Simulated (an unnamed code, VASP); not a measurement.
**TeAu16S7 (a cell with a defect) in VASP and in the unnamed code**

```xyz
24
Lattice="-5.0206 5.0206 5.0206 5.0206 -5.0206 5.0206 5.0206 5.0206 -5.0206" Properties=species:S:1:pos:R:3 pbc="T T T"
Te    0.0000    0.0000    0.0000
S     0.0000    0.0000    5.0206
S     0.0000    5.0206    0.0000
S     5.0206    0.0000    0.0000
S     2.6320    2.6320    2.6320
S     2.3886    2.3886   -2.3886
S     2.3886   -2.3886    2.3886
S    -2.3886    2.3886    2.3886
Au    1.3837    1.3837    1.3837
Au    1.2083    1.2083    6.3115
Au    1.2083    6.3115    1.2083
Au    6.3115    1.2083    1.2083
Au    1.2909    3.8123    3.8123
Au    1.2083    3.7297   -1.2083
Au    1.2083   -1.2083    3.7297
Au   -3.6368    3.6368    3.6368
Au    3.8123    3.8123    1.2909
Au    3.6368    3.6368   -3.6368
Au    3.7297   -1.2083    1.2083
Au   -1.2083    3.7297    1.2083
Au    3.8123    1.2909    3.8123
Au    3.7297    1.2083   -1.2083
Au    3.6368   -3.6368    3.6368
Au   -1.2083    1.2083    3.7297
```

Alike in both runs: functional PBE; k mesh 3 × 3 × 3; occupations fermi-dirac, width 0.01 eV; no spin polarisation.

The unnamed code relaxed the structure, and its values are those at the end. VASP's run is a single point on that final structure, the one shown.

```csv
,VASP,unnamed code
version,VASP 6.6.1,unnamed code
potentials or method,"VASP PAW PBE potentials, release 64 (Te, S, Au)","plane-wave PAW, scalar-relativistic"
plane-wave cutoff (eV),520,420
valence electrons in the cell,224,362
```

```tsv
	VASP	unnamed code	unnamed code less VASP
gap on the k mesh at the Fermi level (eV)	1.38	1.35	-0.029
pressure (GPa)	25.0	25.3	+0.37
rms of the force components (eV/Å)	0.010	0.005	-0.0050
```

The functional is the same, so the differences come from potentials, cutoffs and numerics. The two sets of potentials don't hold the same shells in valence. The unnamed code warned: «gradients_without_spin_orbit».

Caveats: so large a pressure means that the cell lies far from this level's equilibrium, or that cutoff or potentials fall short (VASP); spin-orbit coupling is left out, which moves the levels of the heavy elements.

How long it took:

- unnamed code: 263 s of wall time on 1 thread of an Arm Neoverse V1, started by `dft run input.yaml --threads 1 --pin off --max-ram 3072MiB --backend cpu --events-out ev --progress --plain --runs-dir out`.

Each time is that of a single run on a shared host, so it is rough. The unnamed code's time covers its whole relaxation, of 4 steps. The unnamed code was a development build.
